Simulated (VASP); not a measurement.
Something may be wrong with this VASP 6.6.1 calculation of NbRu.

Contents of INCAR:

```
SYSTEM = NbRu
  PREC = Accurate
  ENCUT = 600
  EDIFF = 1E-6
  ISMEAR = -5
  SIGMA = 0.05
  LREAL = .FALSE.
  LASPH = .TRUE.
  NELM = 94
  ALGO = Normal
  ISIF = 3
  LWAVE = .FALSE.
  LCHARG = .FALSE.
  GGA = PE
  IBRION = 2
  NSW = 30
  EDIFFG = -0.005
```

The input KPOINTS:

```
regular mesh
0
G
  1 1 1
  0 0 0
```

File POSCAR:

```
NbRu
1.0
    3.0000000000      0.0000000000      0.0000000000
    0.0000000000      3.0000000000      0.0000000000
    0.0000000000      0.0000000000      3.3800000000
Ru Nb
1 1
Direct
    0.5000000000      0.5000000000      0.5000000000
    0.0000000000      0.0000000000      0.0000000000
```

Potentials or basis: VASP PAW PBE potentials, release 64 (Ru_pv, Nb_sv).

The run is started by

```bash
$ cat potpaw_PBE.64/Ru_pv/POTCAR potpaw_PBE.64/Nb_sv/POTCAR > POTCAR
$ mpirun -np 1 vasp_std > vasp.out
```

OUTCAR:

```text
SYSTEM = NbRu
   PREC = Accurate
   ENCUT = 600
   EDIFF = 1E-6
   ISMEAR = -5
   LREAL = .FALSE.
   LASPH = .TRUE.
   NELM = 94
   ISIF = 3
   GGA = PE
[... 97 lines left out ...]
|     EEEEEEE  RRRRRR   RRRRRR   OOOOOOO  RRRRRR      ###     ###     ###     |
|     E        R     R  R     R  O     O  R     R     ###     ###     ###     |
|     E        R     R  R     R  O     O  R     R     ###     ###     ###     |
|     EEEEE    RRRRRR   RRRRRR   O     O  RRRRRR       #       #       #      |
|     E        R   R    R   R    O     O  R   R                               |
|     E        R    R   R    R   O     O  R    R      ###     ###     ###     |
|     EEEEEEE  R     R  R     R  OOOOOOO  R     R     ###     ###     ###     |
|                                                                             |
|     IBZKPT: tetrahedron method fails for NKPT<4. NKPT = 1                   |
|                                                                             |
|       ---->  I REFUSE TO CONTINUE WITH THIS SICK JOB ... BYE!!! <----       |
|                                                                             |
 -----------------------------------------------------------------------------
```

On the terminal:

```text
POSCAR found type information on POSCAR RuNb
 POSCAR found :  2 types and       2 ions
[... 17 lines left out ...]

1
```

Task: Diagnose the run.

Result: The program refused the input. The input holds a flaw that was put in on purpose: tetrahedra on too few k points (ISMEAR = -5; k = 1 × 1 × 1).
